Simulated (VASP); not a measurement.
# Interstitial C in a supercell of ZrN, part 5 of 6

Wanted: what interstitial C costs in ZrN and how the lattice relaxes round it. The start is a cell from a database of measured crystal structures.

VASP 6.6.1, plane waves and PAW; the level of theory is named at each step.

So far. Step 6 (Reference Zr): The run ended after 5 ionic steps, 0.001 eV below its first step, once forces and stress met EDIFFG = -0.02. Step 6 (Reference Zr): Energy at zero smearing: -17.04295 eV.

The database entry behind the starting cell differs from later determinations by our own check (an axis about 0.5 % long against later determinations), so it need not match the best structure at ambient conditions.

**7. The defect cell**

This step: PBE; plane waves and PAW (Zr_sv, N, C) (VASP 6.6.1).

System of this step: Zr12CN12. The cell holds 25 atoms: 12 Zr, 12 N and 1 C. Its edges and angles: a = 6.502 Å, b = 6.502 Å, c = 9.753 Å, α = 60.0°, β = 60.0°, γ = 60.0°. It derives from ZrN. Nearest the centre at fractional (0.125, 0.125, 0.083): C25 at 0.00 Å, N13 at 1.99 Å, Zr3 at 1.99 Å, N16 at 1.99 Å, N19 at 1.99 Å, Zr7 at 1.99 Å, Zr4 at 1.99 Å, N14 at 1.99 Å.

The host is treated as a metal, since its gap is under 0.3 eV or closed. The run keeps 2 symmetry operations, which cuts the number of k-points but bars distortions that break them. The atoms relax at the host's fixed cell.

File INCAR:

```
SYSTEM = Zr12CN12
PREC = Normal
ENCUT = 400
EDIFF = 1E-05
NELM = 120
ISMEAR = 1
SIGMA = 0.2
LREAL = Auto
ALGO = Fast
GGA = PE
LORBIT = 11
LWAVE = .FALSE.
LCHARG = .TRUE.
KPAR = 4
IBRION = 2
NSW = 50
ISIF = 2
EDIFFG = -0.03
POTIM = 0.4
MAXMIX = 40
ISYM = 2
```

File POSCAR:

```
Zr12CN12
1.0
    0.0000000000      4.5973872542      4.5973872542
    4.5973872542      0.0000000000      4.5973872542
    6.8960808813      6.8960808813      0.0000000000
Zr N C
12 12 1
Direct
    0.2500000000      0.2500000000      0.1666666700
    0.2500000000      0.2500000000      0.5000000000
    0.2500000000      0.2500000000      0.8333333300
    0.2500000000      0.7500000000      0.1666666700
    0.2500000000      0.7500000000      0.5000000000
    0.2500000000      0.7500000000      0.8333333300
    0.7500000000      0.2500000000      0.1666666700
    0.7500000000      0.2500000000      0.5000000000
    0.7500000000      0.2500000000      0.8333333300
    0.7500000000      0.7500000000      0.1666666700
    0.7500000000      0.7500000000      0.5000000000
    0.7500000000      0.7500000000      0.8333333300
    0.0000000000      0.0000000000      0.0000000000
    0.0000000000      0.0000000000      0.3333333300
    0.0000000000      0.0000000000      0.6666666700
    0.0000000000      0.5000000000      0.0000000000
    0.0000000000      0.5000000000      0.3333333300
    0.0000000000      0.5000000000      0.6666666700
    0.5000000000      0.0000000000      0.0000000000
    0.5000000000      0.0000000000      0.3333333300
    0.5000000000      0.0000000000      0.6666666700
    0.5000000000      0.5000000000      0.0000000000
    0.5000000000      0.5000000000      0.3333333300
    0.5000000000      0.5000000000      0.6666666700
    0.1250000000      0.1250000000      0.0833333300
```

File KPOINTS:

```
Automatic mesh
0
Gamma
4 4 3
0 0 0
```

The projector-augmented-wave data sets are Zr_sv, N and C (PBE family, release 64).

Started as:

```
> mpirun -np 4 vasp_std
```

The log of the run:

```text
[banner, memory and clock lines left out]
running    4 mpi-ranks, on    1 nodes
 distrk:  each k-point on    1 cores,    4 groups
 distr:  one band on    1 cores,    1 groups

 POSCAR found type information on POSCAR ZrN C
 POSCAR found :  3 types and      25 ions
 LDA part: xc-table for (Slater+PW92), standard interpolation
 [... a notice as in an earlier step ...]

 POSCAR, INCAR and KPOINTS ok, starting setup
 FFT: planning ... GRIDC
 FFT: planning ... GRID_SOFT
 FFT: planning ... GRID
 WAVECAR not read
 entering main loop
       N       E                     dE             d eps       ncg     rms          rms(c)
DAV:   1     0.188240862129E+04    0.18824E+04   -0.97460E+04  4216   0.142E+03
DAV:   2    -0.869202040481E+02   -0.19693E+04   -0.19025E+04  4876   0.455E+02
DAV:   3    -0.277838260970E+03   -0.19092E+03   -0.18843E+03  6032   0.121E+02
DAV:   4    -0.291621019607E+03   -0.13783E+02   -0.13752E+02  6384   0.278E+01
DAV:   5    -0.292357960220E+03   -0.73694E+00   -0.73664E+00  5864   0.557E+00    0.830E+01
RMM:   6    -0.246727401637E+03    0.45631E+02   -0.24095E+02  4446   0.314E+01    0.368E+01
RMM:   7    -0.248565738178E+03   -0.18383E+01   -0.51491E+01  5510   0.149E+01    0.234E+01
RMM:   8    -0.245081628397E+03    0.34841E+01   -0.12859E+01  5715   0.684E+00    0.957E+00
RMM:   9    -0.245310332633E+03   -0.22870E+00   -0.46552E+00  5701   0.420E+00    0.301E+00
RMM:  10    -0.245263666173E+03    0.46666E-01   -0.15665E+00  5997   0.251E+00    0.126E+00
RMM:  11    -0.245344991350E+03   -0.81325E-01   -0.82173E-01  6796   0.151E+00    0.125E+00
RMM:  12    -0.245339590762E+03    0.54006E-02   -0.29929E-01  6015   0.118E+00    0.431E-01
RMM:  13    -0.245348427961E+03   -0.88372E-02   -0.10974E-01  7204   0.659E-01    0.236E-01
RMM:  14    -0.245352250930E+03   -0.38230E-02   -0.41978E-02  7438   0.364E-01    0.103E-01
RMM:  15    -0.245353886280E+03   -0.16354E-02   -0.18762E-02  7410   0.226E-01    0.990E-02
RMM:  16    -0.245354510036E+03   -0.62376E-03   -0.79005E-03  7487   0.162E-01    0.355E-02
WARNING in EDDRMM: call to ZHEGV failed, returncode =   6  3     42
RMM:  17    -0.245354953933E+03   -0.44390E-03   -0.45368E-03  7173   0.101E-01    0.154E-02
WARNING in EDDRMM: call to ZHEGV failed, returncode =   8  4     43
WARNING in EDDRMM: call to ZHEGV failed, returncode =   8  4     13
WARNING in EDDRMM: call to ZHEGV failed, returncode =   8  4     23
RMM:  18    -0.245355118086E+03   -0.16415E-03   -0.16910E-03  6606   0.681E-02    0.119E-02
RMM:  19    -0.245355191502E+03   -0.73416E-04   -0.80167E-04  6439   0.446E-02    0.128E-02
RMM:  20    -0.245355224606E+03   -0.33104E-04   -0.35012E-04  5634   0.310E-02    0.842E-03
RMM:  21    -0.245355242894E+03   -0.18288E-04   -0.19329E-04  4961   0.217E-02    0.468E-03
RMM:  22    -0.245355249556E+03   -0.66624E-05   -0.92841E-05  4195   0.163E-02
   1 F= -.24535525E+03 E0= -.24535666E+03  d E =-.245355E+03
 curvature:   0.00 expect dE= 0.000E+00 dE for cont linesearch  0.000E+00
 trial: gam= 0.00000 g(F)=  0.306E+01 g(S)=  0.000E+00 ort = 0.000E+00 (trialstep = 0.100E+01)
 search vector abs. value=  0.306E+01
 bond charge predicted
       N       E                     dE             d eps       ncg     rms          rms(c)
DAV:   1    -0.245912709704E+03   -0.55747E+00   -0.49790E+02  4216   0.738E+01    0.861E+00
RMM:   2    -0.251356061176E+03   -0.54434E+01   -0.31817E+01  4724   0.190E+01    0.281E+01
RMM:   3    -0.247315590822E+03    0.40405E+01   -0.15293E+01  4385   0.170E+01    0.178E+01
RMM:   4    -0.252306026608E+03   -0.49904E+01   -0.16220E+01  4613   0.182E+01    0.355E+01
RMM:   5    -0.246949286432E+03    0.53567E+01   -0.81960E+00  4316   0.121E+01    0.445E+00
RMM:   6    -0.247119536508E+03   -0.17025E+00   -0.24214E+00  6079   0.523E+00    0.372E+00
RMM:   7    -0.247143414603E+03   -0.23878E-01   -0.32795E-01  6092   0.154E+00    0.377E+00
RMM:   8    -0.247204673355E+03   -0.61259E-01   -0.39562E-01  5288   0.253E+00    0.463E+00
RMM:   9    -0.247115145978E+03    0.89527E-01   -0.17790E-01  5266   0.159E+00    0.143E+00
RMM:  10    -0.247120805266E+03   -0.56593E-02   -0.11538E-01  6140   0.950E-01    0.110E+00
RMM:  11    -0.247122819258E+03   -0.20140E-02   -0.27430E-02  7233   0.318E-01    0.914E-01
RMM:  12    -0.247123749986E+03   -0.93073E-03   -0.11536E-02  6194   0.333E-01    0.518E-01
RMM:  13    -0.247123537094E+03    0.21289E-03   -0.56859E-03  6296   0.193E-01    0.330E-01
RMM:  14    -0.247123360827E+03    0.17627E-03   -0.30537E-03  6863   0.123E-01    0.869E-02
RMM:  15    -0.247123466172E+03   -0.10535E-03   -0.11645E-03  7299   0.646E-02    0.944E-02
RMM:  16    -0.247123467914E+03   -0.17424E-05   -0.70742E-04  7137   0.631E-02    0.453E-02
RMM:  17    -0.247123510130E+03   -0.42215E-04   -0.49727E-04  6990   0.498E-02    0.853E-02
RMM:  18    -0.247123521746E+03   -0.11616E-04   -0.16548E-04  5730   0.246E-02    0.825E-02
RMM:  19    -0.247123527566E+03   -0.58194E-05   -0.66906E-05  4387   0.167E-02
   2 F= -.24712353E+03 E0= -.24712312E+03  d E =-.176828E+01
[...]
WARNING in EDDRMM: call to ZHEGV failed, returncode =   6  3     63
[... from here on, the cycles between the ionic steps are left out ...]
   3 F= -.24719125E+03 E0= -.24719013E+03  d E =-.183600E+01
[...]
WARNING in EDDRMM: call to ZHEGV failed, returncode =   8  4     87
[...]
WARNING in EDDRMM: call to ZHEGV failed, returncode =   8  4     22
WARNING in EDDRMM: call to ZHEGV failed, returncode =   8  4     32
   4 F= -.24746184E+03 E0= -.24746000E+03  d E =-.270584E+00
[...]
WARNING in EDDRMM: call to ZHEGV failed, returncode =   8  4     45
   5 F= -.24746566E+03 E0= -.24746373E+03  d E =-.274411E+00
[...]
WARNING in EDDRMM: call to ZHEGV failed, returncode =   8  4     63
[...]
WARNING in EDDRMM: call to ZHEGV failed, returncode =   8  4     35
[...]
WARNING in EDDRMM: call to ZHEGV failed, returncode =   8  4     44
   6 F= -.24750059E+03 E0= -.24749863E+03  d E =-.349214E-01
[...]
WARNING in EDDRMM: call to ZHEGV failed, returncode =   8  4     58
   7 F= -.24750072E+03 E0= -.24749876E+03  d E =-.350509E-01
[...]
WARNING in EDDRMM: call to ZHEGV failed, returncode =   8  4     53
   8 F= -.24750765E+03 E0= -.24750609E+03  d E =-.693867E-02
[...]
WARNING in EDDRMM: call to ZHEGV failed, returncode =   8  4     48
   9 F= -.24751014E+03 E0= -.24750897E+03  d E =-.942352E-02
[...]
WARNING in EDDRMM: call to ZHEGV failed, returncode =   6  3     63
[...]
WARNING in EDDRMM: call to ZHEGV failed, returncode =   6  3     52
  10 F= -.24751277E+03 E0= -.24751181E+03  d E =-.262684E-02
  11 F= -.24751288E+03 E0= -.24751197E+03  d E =-.273783E-02
 curvature:  -1.15 expect dE=-0.179E-02 dE for cont linesearch -0.600E-06
 trial: gam= 0.45312 g(F)=  0.155E-02 g(S)=  0.000E+00 ort = 0.495E-04 (trialstep = 0.137E+01)
 search vector abs. value=  0.256E-02
 bond charge predicted
       N       E                     dE             d eps       ncg     rms          rms(c)
DAV:   1    -0.247513457844E+03   -0.58454E-03   -0.63143E-01  4384   0.284E+00    0.189E-01
RMM:   2    -0.247514038519E+03   -0.58067E-03   -0.10039E-02  4655   0.372E-01    0.105E-01
RMM:   3    -0.247514209788E+03   -0.17127E-03   -0.27881E-03  5917   0.126E-01    0.894E-02
RMM:   4    -0.247514177001E+03    0.32786E-04   -0.89661E-04  6070   0.650E-02    0.569E-02
RMM:   5    -0.247514187007E+03   -0.10006E-04   -0.26608E-04  5801   0.325E-02    0.456E-02
RMM:   6    -0.247514181581E+03    0.54262E-05   -0.13804E-04  5122   0.218E-02    0.272E-02
WARNING in EDDRMM: call to ZHEGV failed, returncode =   6  3     43
RMM:   7    -0.247514184596E+03   -0.30149E-05   -0.42227E-05  3794   0.133E-02
  12 F= -.24751418E+03 E0= -.24751340E+03  d E =-.130753E-02
 trial-energy change:   -0.001308  1 .order   -0.001258   -0.002147   -0.000369
 step:   1.6035(harm=  1.6501)  dis= 0.00656  next Energy=  -247.514217 (dE=-0.134E-02)
 reached required accuracy - stopping structural energy minimisation
```

It took 27 min on 4 MPI ranks of Intel Xeon Platinum 8488C (Sapphire Rapids), shared host; peak memory 1.8 GiB; 1.8 h of CPU time.

OUTCAR, selected parts (step 7):

```text
   k-points           NKPTS =     17   k-points in BZ     NKDIM =     17   number of bands    NBANDS=    124

   NELECT =     208.0000    total number of electrons

 E-fermi :  11.9182

 k-point     1 :       0.0000    0.0000    0.0000
  band No.  band energies     occupation
    ...
    101      10.3141      2.00000
    102      10.3370      2.00000
    103      10.4750      2.00000
    104      10.8695      2.00000
    105      11.9329      0.87621
    106      12.5770     -0.00003
    107      12.7691     -0.00000
    108      12.7697     -0.00000
    109      13.1322     -0.00000
    110      13.3330     -0.00000
    ...

  Total       13.7834290     13.7834290     13.6948812     -0.0837738      0.5632789      0.5632789
  in kB       75.7553555     75.7553555     75.2686861     -0.4604310      3.0958475      3.0958476
  external PRESSURE =      75.5931323 kB  Pullay stress =       0.0000000 kB

 POSITION                                       TOTAL-FORCE (eV/Angst)
 -----------------------------------------------------------------------------------
      2.32319      2.32319      2.32562         0.009684      0.009684      0.020206
      4.60841      4.60841      2.28599         0.016536      0.016536     -0.013411
      6.88984      6.88984      2.30293         0.006129      0.006129     -0.000760
      4.56945      2.32927      4.56711        -0.009702      0.007817     -0.008124
      6.88618      4.60451      4.60383         0.008717     -0.000989     -0.013054
      9.19649      6.88922      4.60099        -0.002274     -0.012842      0.009369
      2.32927      4.56945      4.56711         0.007817     -0.009702     -0.008124
      4.60451      6.88618      4.60383        -0.000989      0.008717     -0.013054
      6.88922      9.19649      4.60099        -0.012842     -0.002274      0.009369
      4.58676      4.58676      6.90487        -0.006356     -0.006356     -0.002181
      6.89112      6.89112      6.88717         0.004608      0.004608      0.011295
      9.19115      9.19115      6.91351        -0.009976     -0.009976      0.011868
     11.34050     11.34050      9.08229         0.004572      0.004572      0.007951
      7.06711      7.06711      9.02233        -0.005074     -0.005074      0.002952
      4.58646      4.58646      0.00898         0.004850      0.004850     -0.006287
      9.30920     11.34390      7.05294        -0.010826      0.003312     -0.000772
      4.60525      6.90495      6.88332         0.009786     -0.014106     -0.003278
      6.88764      4.59574      2.30586         0.002791     -0.001387      0.000352
     11.34390      9.30920      7.05294         0.003312     -0.010826     -0.000772
      6.90495      4.60525      6.88332        -0.014106      0.009786     -0.003278
      4.59574      6.88764      2.30586        -0.001387      0.002791      0.000352
      9.17513      9.17513      4.61897        -0.008894     -0.008894     -0.000112
      4.60752      4.60752      4.59017         0.004550      0.004550      0.011996
      6.89595      6.89595      4.59463        -0.010432     -0.010432      0.003337
      1.17556      1.17556      1.11583         0.009506      0.009506     -0.015838
 -----------------------------------------------------------------------------------
    total drift:                                0.007778      0.007778     -0.008130

  FREE ENERGIE OF THE ION-ELECTRON SYSTEM (eV)
  ---------------------------------------------------
  free  energy   TOTEN  =      -247.5141845957 eV

  energy  without entropy=     -247.5118212315  energy(sigma->0) =     -247.51339681

[... 6 parts as in an earlier step ...]

[... 11 further parts left out ...]
```

The run keeps the 2 symmetry operations of its start, so it cannot find a distortion of lower symmetry.

The steps of the relaxation:

```tsv
step	energy less that of the first step (eV)	largest force (eV/Å)
1	0.0000	3.9432
2	-1.7683	1.4457
3	-1.8360	1.5298
4	-2.1066	0.4785
5	-2.1104	0.4634
6	-2.1453	0.2257
7	-2.1455	0.2448
8	-2.1524	0.1417
9	-2.1549	0.2143
10	-2.1575	0.1074
11	-2.1576	0.1240
12	-2.1589	0.0270
```

The atoms that moved most (Å):

```tsv
atom	dx	dy	dz	length
N14	0.171	0.171	-0.172	0.297
N16	0.114	-0.150	0.157	0.245
N19	-0.150	0.114	0.157	0.245
N13	-0.153	-0.153	-0.112	0.244
Zr7	0.031	-0.028	-0.030	0.051
Zr4	-0.028	0.031	-0.030	0.051
C25	0.026	0.026	-0.034	0.050
Zr1	0.024	0.024	0.027	0.044
```

The relaxed structure:

```xyz
25
Lattice="0.0000 4.5974 4.5974 4.5974 0.0000 4.5974 6.8961 6.8961 0.0000" Properties=species:S:1:pos:R:3 pbc="T T T"
Zr    2.3232    2.3232    2.3256
Zr    4.6084    4.6084    2.2860
Zr    6.8898    6.8898    2.3029
Zr    4.5694    2.3293    4.5671
Zr    6.8862    4.6045    4.6038
Zr    9.1965    6.8892    4.6010
Zr    2.3293    4.5694    4.5671
Zr    4.6045    6.8862    4.6038
Zr    6.8892    9.1965    4.6010
Zr    4.5868    4.5868    6.9049
Zr    6.8911    6.8911    6.8872
Zr    9.1911    9.1911    6.9135
N    -0.1530   -0.1530   -0.1125
N     2.4697    2.4697   -0.1724
N     4.5865    4.5865    0.0090
N     2.4131   -0.1496    2.4556
N     4.6053    2.3076    2.2859
N     6.8876    4.5957    2.3059
N    -0.1496    2.4131    2.4556
N     2.3076    4.6053    2.2859
N     4.5957    6.8876    2.3059
N     2.2791    2.2791    4.6190
N     4.6075    4.6075    4.5902
N     6.8960    6.8960    4.5946
C     1.1756    1.1756    1.1158
```

This step gave:

```yaml
electronic_cycles: 136
electrons: 208
free_energy_toten: -247.5142 eV
energy_at_zero_smearing: -247.5134 eV
fermi_energy: 11.92 eV
```

Valence density in the ac plane at fractional y = 0.125, through the centre, with atoms of C within 0.45 Å of it. It is the smooth field of the valence electrons, not physical close to the nuclei.

Ten even steps from '0' (0.1 e/Å³) to '9' (2.1 e/Å³), each cell a mean:
```
211221113421111233
211243112332343233
111378411122378522
000269830000269831
000014531000024531
000001210000001210
000000121000000121
200000234200000234
421111145421111135
321343223321243223
111389521111378411
000259830000159730
000014530000014530
000001210000001221
000000121000001222
100000233200000133
210011135421110122
101243223321343101
111379521111388411
332259831000269632
576434431000024433
477741110000001111
257741011000000111
113531112210000121
```
Columns run along a (6.5 Å), rows up along c (9.8 Å). Atoms in or near the plane, at fractional coordinates: C at (0.12, 0.09).

The run ended after 12 ionic steps, 2.159 eV below its first step, once the forces on the free atoms met EDIFFG = -0.03.

After the relaxation C has moved 0.05 Å from its start, and its nearest atoms are 4 Zr and 4 N at 2.02 to 2.25 Å.

**8. Formation energies**

This step: point defect, PBE; plane waves and PAW (VASP 6.6.1).

Derived from the runs above.

This step gave:

```
formation energy of the neutral defect : 6.031 eV
host formation enthalpy                : -1.773 eV/atom
```

Formation energy:

```tsv
formation energy (eV)	largest move (Å)
6.031	0.2971
```

The formation energy is the energy of the relaxed defect cell less that of the perfect cell, with each removed atom booked to its reference and each added atom taken from it.

References, in eV an atom: C -9.099 (crystal Fd-3m), N -8.304 (N2 molecule) and Zr -8.521 (crystal P6_3/mmc). They were run at the supercell's cutoff and functional, without U, and count both elements from their own phases.

(Continued in part 6 of 6.)

[Lines on the potential files, build, host, timing and source positions are cut from VASP's logs without a mark.]

[Logs are printed without paths, hosts, clocks, repeated set-up lines and the standing remarks that a program may print on its own settings, such as how far it seeks lower states.]

[Hosts, paths, dates, database ids (printed as entryN), source tags and the programs' standing remarks are cut or masked in the printed files.]

[Runs that stopped without an error message from VASP are left out.]

[In band tables of VASP the shares of atoms and orbitals are scaled to a sum of 1 inside the atoms' spheres.]
